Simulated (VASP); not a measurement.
# Co3Ir (Pm-3m) in VASP: notebook, part 2 of 2

VASP 6.6.1.

### Step 3. Single point, PBEsol, collinear spin, ferromagnetic start

INCAR reads:

```
  ALGO = Normal
  EDIFF = 1E-6
  ENCUT = 520
  GGA = PS
  ISIF = 2
  ISMEAR = -1
  ISPIN = 2
  LASPH = True
  LCHARG = False
  LMAXMIX = 4
  LORBIT = 11
  LREAL = False
  LWAVE = False
  MAGMOM = 0.66 0.66 0.66 0.1
  NBANDS = 30
  NELM = 150
  NUPDOWN = 1.8
  PREC = Accurate
  SIGMA = 0.1
```

KPOINTS reads:

```
k-points
0
Gamma
  7 7 7
```

POSCAR reads:

```
Co3Ir
1.0
    3.5825610000      0.0000000000      0.0000000000
    0.0000000000      3.5825610000      0.0000000000
    0.0000000000      0.0000000000      3.5825610000
Co Ir
3 1
Direct
    0.0000000000      0.5000000000      0.5000000000
    0.5000000000      0.0000000000      0.5000000000
    0.5000000000      0.5000000000      0.0000000000
    0.0000000000      0.0000000000      0.0000000000
```

Potentials or basis: VASP PAW PBE potentials, release 64 (Co, Ir).

Command:

```console
$ cat potpaw_PBE.64/Co/POTCAR potpaw_PBE.64/Ir/POTCAR > POTCAR
$ mpirun -np 1 vasp_std > vasp.out
```

It took 41 s on 1 thread of AMD EPYC 7R43 (Zen 3), shared host; peak memory 0.16 GiB.

Results (log left out):

```
Free energy                                           : -32.8377 eV
Pressure                                              : -10.9 GPa
Net moment                                            : 1.80 μB per cell
Site moments                                          : Co +0.58; Ir +0.07 μB
Valence electrons inside the program's atomic spheres : Co 8.32; Ir 8.44
```

Caveat: the PAW data sets were made with another functional, which shifts forces and pressure a little; the total moment is fixed, so each spin has its own Fermi level.

### Step 4. Single point, PBEsol, collinear spin, ferromagnetic start

INCAR reads:

```
  PREC = Accurate
  ENCUT = 520
  EDIFF = 1E-6
  ISMEAR = -1
  SIGMA = 0.1
  LREAL = False
  LASPH = True
  NELM = 150
  ALGO = Normal
  ISIF = 2
  LWAVE = False
  LCHARG = False
  ISPIN = 2
  MAGMOM = 1.26 1.26 1.26 0.32
  LORBIT = 11
  NUPDOWN = 3.6
  LMAXMIX = 4
  GGA = PS
  NBANDS = 30
```

KPOINTS reads:

```
regular mesh
0
Gamma
  7 7 7
```

POSCAR is that of step 3.

Command:

```console
$ cat potpaw_PBE.64/Co/POTCAR potpaw_PBE.64/Ir/POTCAR > POTCAR
$ mpirun -np 1 vasp_std > vasp.out
```

It took 44 s on 1 thread of AMD EPYC 7R43 (Zen 3), shared host; peak memory 0.16 GiB.

The run converged. Its results:

```
Free energy                                           : -32.9278 eV
Pressure                                              : -6.9 GPa
Net moment                                            : 3.60 μB per cell
Site moments                                          : Co +1.11; Ir +0.27 μB
Valence electrons inside the program's atomic spheres : Co 8.31; Ir 8.46
```

Caveat: the PAW data sets were made with another functional, which shifts forces and pressure a little; the total moment is fixed, so each spin has its own Fermi level.

### Step 5. Single point, PBEsol, collinear spin, ferromagnetic start

INCAR reads:

```
SYSTEM = Co3Ir
  PREC = Accurate
  ENCUT = 520
  EDIFF = 1E-6
  ISMEAR = -1
  SIGMA = 0.1
  LREAL = .FALSE.
  LASPH = .TRUE.
  NELM = 150
  ALGO = Normal
  ISIF = 2
  LWAVE = .FALSE.
  LCHARG = .FALSE.
  ISPIN = 2
  MAGMOM = 1.8 1.8 1.8 0.65
  LORBIT = 11
  NUPDOWN = 5.4
  LMAXMIX = 4
  GGA = PS
  NBANDS = 30
```

KPOINTS reads:

```
regular mesh
0
G
  7 7 7
  0 0 0
```

POSCAR is that of step 4.

Command:

```console
$ cat potpaw_PBE.64/Co/POTCAR potpaw_PBE.64/Ir/POTCAR > POTCAR
$ mpirun -np 1 vasp_std > vasp.out
```

Run time: 44 s. Hardware: 1 thread of AMD EPYC 7R43 (Zen 3), shared host; peak memory 0.16 GiB.

Results (log left out):

```yaml
Free_energy: -32.9009 eV
Pressure: -0.5 GPa
Net_moment: 5.40 μB per cell
Site_moments: Co +1.60; Ir +0.60 μB
Valence_electrons_inside_the_program's_atomic_spheres: Co 8.30; Ir 8.51
```

Caveat: the PAW data sets were made with another functional, which shifts forces and pressure a little; the total moment is fixed, so each spin has its own Fermi level.

### Step 6. Single point, PBEsol, collinear spin, ferromagnetic start

INCAR reads:

```
PREC     = Accurate       # precision mode
ENCUT    = 520            # plane-wave cutoff, eV
EDIFF    = 1E-6           # SCF threshold, eV
ISMEAR   = -1             # smearing method
SIGMA    = 0.1            # smearing width, eV
LREAL    = F              # projectors in reciprocal space
LASPH    = T              # aspherical terms in the spheres
NELM     = 150            # most SCF steps
ALGO     = Normal         # electronic algorithm
ISIF     = 2              # what is computed and relaxed
LWAVE    = F              # write WAVECAR
LCHARG   = T              # write CHGCAR
ISPIN    = 2              # spin polarisation
MAGMOM   = 2.27 2.27 2.27 1.09 # initial moments
LORBIT   = 11             # projections on sites
NUPDOWN  = 7.2            # fixed moment
LMAXMIX  = 4              # l up to which the mixer works
GGA      = PS             # functional
LELF     = T              # ELF
LVHAR    = T            
NBANDS   = 30             # bands
```

KPOINTS reads:

```
Automatic mesh
0
Gamma
  7 7 7
```

POSCAR is that of step 5.

Potentials or basis: VASP PAW PBE potentials, release 64 (Co, Ir).

Command:

```console
$ cat potpaw_PBE.64/Co/POTCAR potpaw_PBE.64/Ir/POTCAR > POTCAR
$ mpirun -np 1 vasp_std > vasp.out
```

Wall time 46 s (1 thread of AMD EPYC 7R43 (Zen 3), shared host); peak memory 0.16 GiB.

Results (log left out):

```yaml
Free_energy: -32.4620 eV
Pressure: 8.4 GPa
Net_moment: 7.20 μB per cell
Site_moments: Co +2.02; Ir +1.08 μB
Valence_electrons_inside_the_program's_atomic_spheres: Co 8.29; Ir 8.55
```

Caveat: the PAW data sets were made with another functional, which shifts forces and pressure a little; the total moment is fixed, so each spin has its own Fermi level.

### Step 7. Single point, PBEsol, collinear spin, ferromagnetic start

INCAR reads:

```
PREC = Accurate
ENCUT = 520
EDIFF = 1E-6
ISMEAR = -1
SIGMA = 0.1
LREAL = False
LASPH = True
NELM = 150
ALGO = Normal
ISIF = 2
LWAVE = False
LCHARG = False
ISPIN = 2
MAGMOM = 2.65 2.65 2.65 1.58
LORBIT = 11
NUPDOWN = 9.0
LMAXMIX = 4
GGA = PS
NBANDS = 30
```

KPOINTS reads:

```
regular mesh
0
Gamma
  7 7 7
```

POSCAR is that of step 6.

Command:

```console
$ cat potpaw_PBE.64/Co/POTCAR potpaw_PBE.64/Ir/POTCAR > POTCAR
$ mpirun -np 1 vasp_std > vasp.out
```

Wall time 45 s (1 thread of AMD EPYC 7R43 (Zen 3), shared host); peak memory 0.16 GiB.

Results (log left out):

```
Free energy                                           : -30.6043 eV
Pressure                                              : 21.5 GPa
Net moment                                            : 9.00 μB per cell
Site moments                                          : Co +2.39; Ir +1.65 μB
Valence electrons inside the program's atomic spheres : Co 8.26; Ir 8.57
```

Caveat: the PAW data sets were made with another functional, which shifts forces and pressure a little; the total moment is fixed, so each spin has its own Fermi level.

### Step 8. Overview

```tsv
spin	fixed moment (μB)	pressure (GPa)	moment (μB)
collinear, zero start	0.0	-11.7	0.00
collinear, ferromagnetic start	1.8	-10.9	1.80
collinear, ferromagnetic start	3.6	-6.9	3.60
collinear, ferromagnetic start	5.4	-0.5	5.40
collinear, ferromagnetic start	7.2	8.4	7.20
collinear, ferromagnetic start	9.0	21.5	9.00
```

Alike in all rows: task single point; level PBEsol; potentials or basis VASP PAW PBE potentials, release 64 (Co, Ir); cell as given; k mesh 7 × 7 × 7; cutoff (eV) 520; smearing fermi-dirac 0.1 eV.

Caveats: the PAW data sets were made with another functional, which shifts forces and pressure a little; the total moment is fixed, so each spin has its own Fermi level.

Total energies depend on the potentials used, so only differences within one code and one set of settings carry meaning.
